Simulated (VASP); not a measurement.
# K2Se (Fm-3m): band edges, masses and strain, part 2 of 2

Aim: the gap of K2Se, the masses at its band edges and their response to strain. The start is a cell from a database of measured crystal structures.

VASP 6.6.1, plane waves and PAW; the level of theory is named at each step.

So far, least gap on mesh and path (eV): step 3 (bands on a dense mesh, LDA) 1.90; step 5 (bands with spin-orbit coupling, LDA, spin-orbit coupling) 1.81; step 8 (bands on the mesh of the strain series, LDA) 1.90.

### 9. Strained cell, atoms relaxed, strain hydrostatic -0.5 %

Strain can move atoms inside the cell where symmetry leaves them free, so a relaxation comes before the gap is read.

The input, INCAR:

```
SYSTEM = K2Se
PREC = Accurate
ENCUT = 400
EDIFF = 1E-06
NELM = 100
ISMEAR = 0
SIGMA = 0.02
LREAL = .FALSE.
ALGO = Normal
GGA = CA
NBANDS = 18
LORBIT = 11
LWAVE = .FALSE.
LCHARG = .FALSE.
KPAR = 4
IBRION = 2
NSW = 30
ISIF = 2
EDIFFG = -0.003
```

The input, POSCAR:

```
K2Se
1.0
    0.0000000000      3.8188100000      3.8188100000
    3.8188100000      0.0000000000      3.8188100000
    3.8188100000      3.8188100000      0.0000000000
K Se
2 1
Direct
    0.2500000000      0.2500000000      0.2500000000
    0.7500000000      0.7500000000      0.7500000000
    0.0000000000      0.0000000000      0.0000000000
```

The input, KPOINTS:

```
Automatic mesh
0
Gamma
6 6 6
0 0 0
```

PAW data sets: K_sv and Se (LDA family, release 64).

Command:

```console
$ mpirun -np 4 vasp_std
```

It took 8 s on 4 MPI ranks of AMD EPYC 7R43, shared host; peak memory 0.6 GiB.

The forces vanish from the start, and no atom moves.

This step gave:

| Item | Value |
| --- | --- |
| SCF cycles | 14 |
| bands | 18 |
| free energy (TOTEN) | -9.875 eV |
| Fermi energy | -0.6844 eV |
| pressure | -1.219 GPa |
| gap on the k-mesh | 1.934 eV |
| least direct gap on the k-mesh | 2.088 eV |

### 10. Bands of the strained cell, strain hydrostatic -0.5 %

The gap is read at the strained, relaxed geometry.

INCAR, as its differences from that of step 9:

```diff
@@ -10,3 +10,3 @@
 GGA = CA
-NBANDS = 18
+NBANDS = 25
 LORBIT = 11
@@ -15,5 +15,2 @@
 KPAR = 4
-IBRION = 2
-NSW = 30
 ISIF = 2
-EDIFFG = -0.003
```

POSCAR is that of step 9.

KPOINTS is that of step 9.

The input, KPOINTS_OPT:

```
Line mode
16
Line-mode
Reciprocal
  0.00000000   0.00000000   0.00000000 GAMMA
  0.50000000   0.00000000   0.50000000 X

  0.50000000   0.00000000   0.50000000 X
  0.50000000   0.25000000   0.75000000 W

  0.50000000   0.25000000   0.75000000 W
  0.37500000   0.37500000   0.75000000 K

  0.37500000   0.37500000   0.75000000 K
  0.00000000   0.00000000   0.00000000 GAMMA

  0.00000000   0.00000000   0.00000000 GAMMA
  0.50000000   0.50000000   0.50000000 L

  0.50000000   0.50000000   0.50000000 L
  0.62500000   0.25000000   0.62500000 U

  0.62500000   0.25000000   0.62500000 U
  0.50000000   0.25000000   0.75000000 W

  0.50000000   0.25000000   0.75000000 W
  0.50000000   0.50000000   0.50000000 L

  0.50000000   0.50000000   0.50000000 L
  0.37500000   0.37500000   0.75000000 K

  0.62500000   0.25000000   0.62500000 U
  0.50000000   0.00000000   0.50000000 X
```

Command:

```console
$ mpirun -np 4 vasp_std
```

Wall time 57 s (4 MPI ranks); peak memory 0.7 GiB; 3.8 min of CPU time.

This step gave:

* bands: 25
* Fermi energy: -0.6815 eV
* pressure: -1.216 GPa
* least gap on mesh and path: 1.934 eV
* least direct gap on mesh and path: 2.088 eV

Electronic bands along the path, in eV, zero at the valence-band top; v1 is the highest filled band, c1 the lowest empty one:

```tsv
point	v3	v2	v1	c1	c2	c3	c4
Γ	-0.15	-0.15	-0.15	1.93	5.15	5.15	7.21
0.53 of the way	-0.66	-0.07	-0.07	3.41	4.61	5.63	5.75
X	-0.82	0.00	0.00	3.19	4.76	6.21	6.41
0.47 of the way	-0.73	-0.12	-0.01	3.29	4.91	6.00	6.42
W	-0.43	-0.43	-0.02	3.43	5.37	5.37	6.18
0.47 of the way	-0.56	-0.30	-0.02	3.43	5.11	5.68	6.21
K	-0.61	-0.25	-0.01	3.44	4.98	5.99	6.24
0.47 of the way	-0.57	-0.16	-0.07	3.56	4.93	5.21	6.24
Γ	-0.15	-0.15	-0.15	1.93	5.15	5.15	7.21
0.47 of the way	-0.51	-0.10	-0.10	2.94	5.20	5.20	6.16
L	-0.71	-0.04	-0.04	4.34	4.54	5.38	5.38
0.47 of the way	-0.62	-0.19	-0.03	3.99	4.73	5.59	5.63
U	-0.61	-0.25	-0.01	3.44	4.98	5.99	6.24
0.53 of the way	-0.56	-0.30	-0.02	3.43	5.11	5.68	6.21
W	-0.43	-0.43	-0.02	3.43	5.37	5.37	6.18
0.47 of the way	-0.57	-0.27	-0.02	3.79	4.95	5.57	5.75
L	-0.71	-0.04	-0.04	4.34	4.54	5.38	5.38
0.47 of the way	-0.62	-0.19	-0.03	3.99	4.73	5.59	5.63
K	-0.61	-0.25	-0.01	3.44	4.98	5.99	6.24
jump to U	-0.61	-0.25	-0.01	3.44	4.98	5.99	6.24
0.53 of the way	-0.77	-0.06	0.00	3.24	4.83	6.24	6.26
X	-0.82	0.00	0.00	3.19	4.76	6.21	6.41
```

Of the projections kept (K, Se), the largest for each band there; the rest of the weight can lie on other orbitals:

```tsv
point	v3	v2	v1	c1	c2	c3	c4
Γ	Se 0.93	Se 0.93	Se 0.93	K 0.51	K 0.94	K 0.94	K 0.71
X	Se 0.90	Se 0.92	Se 0.92	K 0.91	K 0.91	K 1.00	Se 0.65
W	Se 0.90	Se 0.90	Se 0.91	K 0.80	K 0.70	K 0.70	K 0.87
K	Se 0.90	Se 0.90	Se 0.92	K 0.79	K 0.76	K 0.51	K 0.90
Γ	Se 0.93	Se 0.93	Se 0.93	K 0.51	K 0.94	K 0.94	K 0.71
L	Se 0.88	Se 0.93	Se 0.93	K 0.68	Se 0.61	K 0.91	K 0.91
```

Between step 8 and this run (strain hydrostatic -0.5 %) the value for the least gap on mesh and path moves from 1.90 eV to 1.93 eV.

### 11. Strained cell, atoms relaxed, strain hydrostatic 0.5 %

INCAR, as its differences from that of step 10:

```diff
@@ -10,3 +10,3 @@
 GGA = CA
-NBANDS = 25
+NBANDS = 18
 LORBIT = 11
@@ -15,2 +15,5 @@
 KPAR = 4
+IBRION = 2
+NSW = 30
 ISIF = 2
+EDIFFG = -0.003
```

The input, POSCAR:

```
K2Se
1.0
    0.0000000000      3.8571900000      3.8571900000
    3.8571900000      0.0000000000      3.8571900000
    3.8571900000      3.8571900000      0.0000000000
K Se
2 1
Direct
    0.2500000000      0.2500000000      0.2500000000
    0.7500000000      0.7500000000      0.7500000000
    0.0000000000      0.0000000000      0.0000000000
```

KPOINTS is that of step 10.

Command:

```console
$ mpirun -np 4 vasp_std
```

It took 8.2 s on 4 MPI ranks; peak memory 0.58 GiB.

The forces vanish from the start, and no atom moves.

### 12. Bands of the strained cell, strain hydrostatic 0.5 %

INCAR, as its differences from that of step 11:

```diff
@@ -10,3 +10,3 @@
 GGA = CA
-NBANDS = 18
+NBANDS = 25
 LORBIT = 11
@@ -15,5 +15,2 @@
 KPAR = 4
-IBRION = 2
-NSW = 30
 ISIF = 2
-EDIFFG = -0.003
```

POSCAR is that of step 11.

KPOINTS is that of step 11.

KPOINTS_OPT is that of step 10.

Command:

```console
$ mpirun -np 4 vasp_std
```

Run time: 59 s. Hardware: 4 MPI ranks; peak memory 0.7 GiB.

The run ends at a pressure of -1.64 GPa.

### 13. Strained cell, atoms relaxed, strain along x -0.5 %

INCAR, as its differences from that of step 12:

```diff
@@ -10,3 +10,3 @@
 GGA = CA
-NBANDS = 25
+NBANDS = 18
 LORBIT = 11
@@ -15,2 +15,5 @@
 KPAR = 4
+IBRION = 2
+NSW = 30
 ISIF = 2
+EDIFFG = -0.003
```

The input, POSCAR:

```
K2Se
1.0
    0.0000000000      3.8380000000      3.8380000000
    3.8188100000      0.0000000000      3.8380000000
    3.8188100000      3.8380000000      0.0000000000
K Se
2 1
Direct
    0.2500000000      0.2500000000      0.2500000000
    0.7500000000      0.7500000000      0.7500000000
    0.0000000000      0.0000000000      0.0000000000
```

KPOINTS is that of step 12.

Command:

```console
$ mpirun -np 4 vasp_std
```

Run time: 16 s. Hardware: 4 MPI ranks; peak memory 0.66 GiB.

The run keeps the 16 symmetry operations of its start, so it cannot find a distortion of lower symmetry.

The forces vanish from the start, and no atom moves.

### 14. Bands of the strained cell, strain along x -0.5 %

INCAR, as its differences from that of step 13:

```diff
@@ -10,3 +10,3 @@
 GGA = CA
-NBANDS = 18
+NBANDS = 25
 LORBIT = 11
@@ -15,5 +15,2 @@
 KPAR = 4
-IBRION = 2
-NSW = 30
 ISIF = 2
-EDIFFG = -0.003
```

POSCAR is that of step 13.

KPOINTS is that of step 13.

The input, KPOINTS_OPT:

```
Line mode
16
Line-mode
Reciprocal
  0.00000000   0.00000000   0.00000000 GAMMA
  0.50000000   0.00000000   0.50000000 X

  0.50000000   0.00000000   0.50000000 X
  0.75251888   0.25251888   0.50000000 Y

  0.75251888   0.25251888   0.50000000 Y
  0.75251888   0.37625944   0.37625944 S

  0.75251888   0.37625944   0.37625944 S
  0.00000000   0.00000000   0.00000000 GAMMA

  0.00000000   0.00000000   0.00000000 GAMMA
  0.00000000  -0.50000000  -0.50000000 Z

  0.00000000  -0.50000000  -0.50000000 Z
  0.24748112  -0.37625944  -0.37625944 S1

  0.24748112  -0.37625944  -0.37625944 S1
  0.50000000   0.00000000   0.00000000 N

  0.50000000   0.00000000   0.00000000 N
  0.50000000  -0.25000000   0.25000000 P

  0.50000000  -0.25000000   0.25000000 P
  0.24748112  -0.50000000  -0.25251888 Y1

  0.24748112  -0.50000000  -0.25251888 Y1
  0.00000000  -0.50000000  -0.50000000 Z

  0.50000000   0.00000000   0.50000000 X
  0.50000000  -0.25000000   0.25000000 P
```

Command:

```console
$ mpirun -np 4 vasp_std
```

Run time: 75 s. Hardware: 4 MPI ranks; peak memory 0.83 GiB.

Electronic bands along the path, in eV, zero at the valence-band top; v1 is the highest filled band, c1 the lowest empty one:

```tsv
point	v3	v2	v1	c1	c2	c3	c4
Γ	-0.15	-0.15	-0.15	1.91	5.14	5.15	7.15
0.47 of the way	-0.59	-0.08	-0.08	3.18	4.63	5.52	5.99
X	-0.82	0.00	0.00	3.18	4.75	6.20	6.34
0.47 of the way	-0.72	-0.12	-0.01	3.28	4.90	5.94	6.40
Y	-0.43	-0.43	-0.03	3.42	5.31	5.37	6.14
0.47 of the way	-0.55	-0.30	-0.02	3.43	5.07	5.67	6.18
S	-0.61	-0.25	-0.01	3.43	4.93	5.98	6.22
0.47 of the way	-0.57	-0.16	-0.07	3.53	4.90	5.19	6.21
Γ	-0.15	-0.15	-0.15	1.91	5.14	5.15	7.15
0.47 of the way	-0.59	-0.08	-0.08	3.19	4.66	5.52	5.98
Z	-0.81	-0.01	-0.01	3.19	4.73	6.21	6.38
0.47 of the way	-0.76	-0.07	-0.01	3.24	4.79	6.23	6.24
S1	-0.61	-0.25	-0.01	3.43	4.93	5.98	6.22
0.47 of the way	-0.60	-0.22	-0.03	3.88	4.78	5.62	5.63
N	-0.71	-0.04	-0.04	4.29	4.52	5.35	5.38
0.47 of the way	-0.59	-0.23	-0.02	3.88	4.80	5.56	5.65
P	-0.43	-0.43	-0.02	3.43	5.34	5.34	6.17
0.47 of the way	-0.61	-0.25	-0.01	3.44	4.96	5.93	6.22
Y1	-0.43	-0.43	-0.03	3.42	5.31	5.37	6.14
0.47 of the way	-0.69	-0.15	-0.02	3.31	4.91	5.91	6.45
Z	-0.81	-0.01	-0.01	3.19	4.73	6.21	6.38
jump to X	-0.82	0.00	0.00	3.18	4.75	6.20	6.34
0.53 of the way	-0.69	-0.15	-0.01	3.31	4.93	5.89	6.42
P	-0.43	-0.43	-0.02	3.43	5.34	5.34	6.17
```

Of the projections kept (K, Se), the largest for each band there; the rest of the weight can lie on other orbitals:

```tsv
point	v3	v2	v1	c1	c2	c3	c4
Γ	Se 0.93	Se 0.93	Se 0.93	K 0.51	K 0.94	K 0.94	K 0.71
X	Se 0.90	Se 0.92	Se 0.92	K 0.91	K 0.91	K 0.99	Se 0.65
Y	Se 0.91	Se 0.90	Se 0.91	K 0.80	K 0.70	K 0.70	K 0.87
S	Se 0.90	Se 0.90	Se 0.92	K 0.79	K 0.76	K 0.50	K 0.90
Γ	Se 0.93	Se 0.93	Se 0.93	K 0.51	K 0.94	K 0.94	K 0.71
Z	Se 0.90	Se 0.92	Se 0.92	K 0.91	K 0.91	K 1.00	Se 0.65
```

For the least gap on mesh and path, step 8 gave 1.90 eV; this run, with strain along x -0.5 %, gives 1.91 eV.

### 15. Strained cell, atoms relaxed, strain along x 0.5 %

INCAR, as its differences from that of step 14:

```diff
@@ -10,3 +10,3 @@
 GGA = CA
-NBANDS = 25
+NBANDS = 18
 LORBIT = 11
@@ -15,2 +15,5 @@
 KPAR = 4
+IBRION = 2
+NSW = 30
 ISIF = 2
+EDIFFG = -0.003
```

The input, POSCAR:

```
K2Se
1.0
    0.0000000000      3.8380000000      3.8380000000
    3.8571900000      0.0000000000      3.8380000000
    3.8571900000      3.8380000000      0.0000000000
K Se
2 1
Direct
    0.2500000000      0.2500000000      0.2500000000
    0.7500000000      0.7500000000      0.7500000000
    0.0000000000      0.0000000000      0.0000000000
```

KPOINTS is that of step 14.

Command:

```console
$ mpirun -np 4 vasp_std
```

It took 13 s on 4 MPI ranks; peak memory 0.64 GiB; 48 s of CPU time.

The forces vanish from the start, and no atom moves.

### 16. Bands of the strained cell, strain along x 0.5 %

INCAR, as its differences from that of step 15:

```diff
@@ -10,3 +10,3 @@
 GGA = CA
-NBANDS = 18
+NBANDS = 25
 LORBIT = 11
@@ -15,5 +15,2 @@
 KPAR = 4
-IBRION = 2
-NSW = 30
 ISIF = 2
-EDIFFG = -0.003
```

POSCAR is that of step 15.

KPOINTS is that of step 15.

The input, KPOINTS_OPT:

```
Line mode
16
Line-mode
Reciprocal
  0.00000000   0.00000000   0.00000000 GAMMA
 -0.50000000  -0.50000000   0.00000000 X

 -0.50000000  -0.50000000   0.00000000 X
 -0.74751863  -0.50000000  -0.24751863 Y

 -0.74751863  -0.50000000  -0.24751863 Y
 -0.74751863  -0.37375931  -0.37375931 S

 -0.74751863  -0.37375931  -0.37375931 S
  0.00000000   0.00000000   0.00000000 GAMMA

  0.00000000   0.00000000   0.00000000 GAMMA
  0.00000000   0.50000000   0.50000000 Z

  0.00000000   0.50000000   0.50000000 Z
 -0.25248137   0.37375931   0.37375931 S1

 -0.25248137   0.37375931   0.37375931 S1
 -0.50000000   0.00000000   0.00000000 N

 -0.50000000   0.00000000   0.00000000 N
 -0.50000000  -0.25000000   0.25000000 P

 -0.50000000  -0.25000000   0.25000000 P
 -0.25248137   0.24751863   0.50000000 Y1

 -0.25248137   0.24751863   0.50000000 Y1
  0.00000000   0.50000000   0.50000000 Z

 -0.50000000  -0.50000000   0.00000000 X
 -0.50000000  -0.25000000   0.25000000 P
```

Command:

```console
$ mpirun -np 4 vasp_std
```

Elapsed: 69 s, on 4 MPI ranks; peak memory 0.8 GiB; 4.5 min of CPU time.

The run ends at a pressure of -1.50 GPa.

### 17. Deformation of the gap

This step: gap under strain, LDA; plane waves and PAW (VASP 6.6.1).

The slopes are differences of the gaps above.

No new run; the numbers come from the runs before.

Linear strain along the axis, or along all three; slopes differ where strain splits an edge or moves it to another point. Gap under strain:

```tsv
strain	gap at -0.5 % (eV)	gap unstrained (eV)	gap at +0.5 % (eV)	slope under compression (eV per unit strain)	slope under tension (eV per unit strain)
hydrostatic	1.934	1.904	1.875	-5.98	-5.9
along x	1.91	1.904	1.89	-1.18	-2.94
```

### 18. Orbitals for bands with HSE06

This step: PBE; plane waves and PAW (K_sv, Se) (VASP 6.6.1).

The hybrid starts from PBE orbitals, which saves many expensive cycles.

The input, INCAR:

```
SYSTEM = K2Se
PREC = Accurate
ENCUT = 400
EDIFF = 1E-05
NELM = 100
ISMEAR = 0
SIGMA = 0.02
LREAL = .FALSE.
ALGO = Normal
GGA = PE
NBANDS = 18
LORBIT = 11
LWAVE = .TRUE.
LCHARG = .FALSE.
KPAR = 4
```

The input, POSCAR:

```
K2Se
1.0
    0.0000000000      3.8380000000      3.8380000000
    3.8380000000      0.0000000000      3.8380000000
    3.8380000000      3.8380000000      0.0000000000
K Se
2 1
Direct
    0.2500000000      0.2500000000      0.2500000000
    0.7500000000      0.7500000000      0.7500000000
    0.0000000000      0.0000000000      0.0000000000
```

The input, KPOINTS:

```
Automatic mesh
0
Gamma
4 4 4
0 0 0
```

Command:

```console
$ mpirun -np 4 vasp_std
```

Elapsed: 6.2 s, on 4 MPI ranks; peak memory 0.66 GiB; 22 s of CPU time.

The PAW data sets were made with LDA, a small mismatch for this functional.

A gap read on the k-mesh alone can miss the band edges.

Numbers from this step:

* SCF cycles: 14
* bands: 18
* irreducible k-points: 8
* symmetry operations: 48
* free energy (TOTEN): -8.875 eV
* Fermi energy: -0.4572 eV
* pressure: 0.4921 GPa
* valence top at k: 0.5, 0.5, 0
* gap on the k-mesh: 2.150 eV
* least direct gap on the k-mesh: 2.283 eV

At this level the gap is 2.15 eV on the k-mesh of the self-consistent run, which can miss the band edges.

### 19. Bands with HSE06

This step: HSE06; plane waves and PAW (K_sv, Se) (VASP 6.6.1).

A quarter of screened exact exchange corrects much of the semilocal gap error; its cost forces a coarser mesh.

The input, INCAR:

```
SYSTEM = K2Se
PREC = Accurate
ENCUT = 400
EDIFF = 1E-06
NELM = 100
ISMEAR = 0
SIGMA = 0.02
LREAL = .FALSE.
ALGO = Normal
LHFCALC = .TRUE.
AEXX = 0.25
GGA = PE
HFSCREEN = 0.2
LASPH = .TRUE.
NBANDS = 18
PRECFOCK = Fast
LORBIT = 11
LWAVE = .FALSE.
LCHARG = .FALSE.
KPAR = 4
ISIF = 2
```

POSCAR is that of step 18.

KPOINTS is that of step 18.

The input, KPOINTS_OPT:

```
Line mode
8
Line-mode
Reciprocal
  0.00000000   0.00000000   0.00000000 GAMMA
  0.50000000   0.00000000   0.50000000 X

  0.50000000   0.00000000   0.50000000 X
  0.50000000   0.25000000   0.75000000 W

  0.50000000   0.25000000   0.75000000 W
  0.37500000   0.37500000   0.75000000 K

  0.37500000   0.37500000   0.75000000 K
  0.00000000   0.00000000   0.00000000 GAMMA

  0.00000000   0.00000000   0.00000000 GAMMA
  0.50000000   0.50000000   0.50000000 L

  0.50000000   0.50000000   0.50000000 L
  0.62500000   0.25000000   0.62500000 U

  0.62500000   0.25000000   0.62500000 U
  0.50000000   0.25000000   0.75000000 W

  0.50000000   0.25000000   0.75000000 W
  0.50000000   0.50000000   0.50000000 L

  0.50000000   0.50000000   0.50000000 L
  0.37500000   0.37500000   0.75000000 K

  0.62500000   0.25000000   0.62500000 U
  0.50000000   0.00000000   0.50000000 X
```

The run starts from files that an earlier step left in the folder.

Command:

```console
$ mpirun -np 4 vasp_std
```

The job ended after 15 min (4 MPI ranks; peak memory 1.2 GiB; 62 min of CPU time).

The k-mesh is coarse for exact exchange; levels may shift by about 0.1 eV on a finer one.

This step gave:

```
SCF cycles                        : 12
free energy (TOTEN)               : -10.30 eV
Fermi energy                      : -1.057 eV
pressure                          : 0.1920 GPa
least gap on mesh and path        : 3.029 eV
least direct gap on mesh and path : 3.145 eV
valence top at k                  : 0.5893, 0.1786, 0.5893
```

The electronic bands at the labelled points (eV, zero at the valence-band top; v1 is the highest filled band, c1 the lowest empty one):

```tsv
point	v3	v2	v1	c1	c2	c3	c4
Γ	-0.12	-0.12	-0.12	3.03	6.50	6.50	8.55
0.43 of the way	-0.48	-0.07	-0.07	4.12	5.95	6.86	7.45
X	-0.78	0.00	0.00	4.25	6.04	7.70	7.73
0.43 of the way	-0.70	-0.09	-0.01	4.34	6.17	7.37	7.86
W	-0.40	-0.40	-0.02	4.52	6.66	6.66	7.36
0.43 of the way	-0.52	-0.29	-0.02	4.52	6.41	6.95	7.42
K	-0.58	-0.23	0.00	4.52	6.24	7.26	7.50
0.57 of the way	-0.46	-0.11	-0.06	4.22	6.37	6.41	7.79
Γ	-0.12	-0.12	-0.12	3.03	6.50	6.50	8.55
0.43 of the way	-0.41	-0.08	-0.08	3.88	6.49	6.49	7.55
L	-0.68	-0.02	-0.02	5.51	5.65	6.61	6.61
0.43 of the way	-0.61	-0.15	-0.01	5.15	5.86	6.80	6.87
U	-0.58	-0.23	0.00	4.52	6.24	7.26	7.50
0.43 of the way	-0.54	-0.27	-0.01	4.52	6.34	7.05	7.45
W	-0.40	-0.40	-0.02	4.52	6.66	6.66	7.36
0.43 of the way	-0.52	-0.27	-0.01	4.83	6.23	6.83	7.04
L	-0.68	-0.02	-0.02	5.51	5.65	6.61	6.61
0.43 of the way	-0.61	-0.15	-0.01	5.15	5.86	6.80	6.87
K	-0.58	-0.23	0.00	4.52	6.24	7.26	7.50
jump to U	-0.58	-0.23	0.00	4.52	6.24	7.26	7.50
0.43 of the way	-0.71	-0.09	0.00	4.34	6.14	7.49	7.75
X	-0.78	0.00	0.00	4.25	6.04	7.69	7.73
```

Of the projections kept (K, Se), the largest for each band there; the rest of the weight can lie on other orbitals:

```tsv
point	v3	v2	v1	c1	c2	c3	c4
Γ	Se 0.95	Se 0.94	Se 0.94	Se 0.52	K 0.92	K 0.92	K 0.71
X	Se 0.93	Se 0.93	Se 0.93	K 0.89	K 0.89	Se 0.65	K 1.00
W	Se 0.92	Se 0.92	Se 0.93	K 0.77	K 0.69	K 0.69	K 0.82
K	Se 0.92	Se 0.92	Se 0.93	K 0.77	K 0.74	K 0.50	K 0.87
Γ	Se 0.95	Se 0.94	Se 0.94	Se 0.52	K 0.92	K 0.92	K 0.71
L	Se 0.91	Se 0.94	Se 0.94	K 0.64	Se 0.62	K 0.89	K 0.89
```

At this level the gap is 3.03 eV.

### 20. Outcome

```json
{"gap, LDA": "1.90 eV", "gap with spin-orbit coupling": "1.81 eV", "gap, HSE06 without spin-orbit coupling": "3.03 eV", "electron masses, over edge bands and x, y, z, with spin-orbit coupling": "0.30 to 0.30 electron masses", "hole masses, over edge bands and x, y, z, with spin-orbit coupling": "2.0 to 8.2 electron masses", "mean electronic dielectric constant": "3.42"}
```

In this Fm-3m structure, which need not be the stable phase, the LDA gap is 1.90 eV and indirect; the smallest direct gap is 2.05 eV. Spin-orbit coupling changes the gap by -0.09 eV. HSE06, on a coarser mesh, gives 3.03 eV, 1.12 eV more. The two step lengths give masses within 1 % of each other, so the edges are near parabolic along x, y and z; other directions were not tested. The strain series leaves spin-orbit coupling out, which changes how the degenerate top splits under uniaxial strain, so those slopes would differ with it. Stretching all axes by 0.5 % moves the gap by -30 meV. Where a small direct gap sets a mass, a semilocal functional that makes the gap too small makes the mass too light; phonons, excitons and temperature are left out.

[Lines on the potential files, build, host, timing and source positions are cut from VASP's logs without a mark.]

[Logs are printed without paths, hosts, clocks, repeated set-up lines and the standing remarks that a program may print on its own settings, such as how far it seeks lower states.]

[Hosts, paths, dates, database ids (printed as entryN), source tags and the programs' standing remarks are cut or masked in the printed files.]

[In band tables of VASP the shares of atoms and orbitals are scaled to a sum of 1 inside the atoms' spheres.]
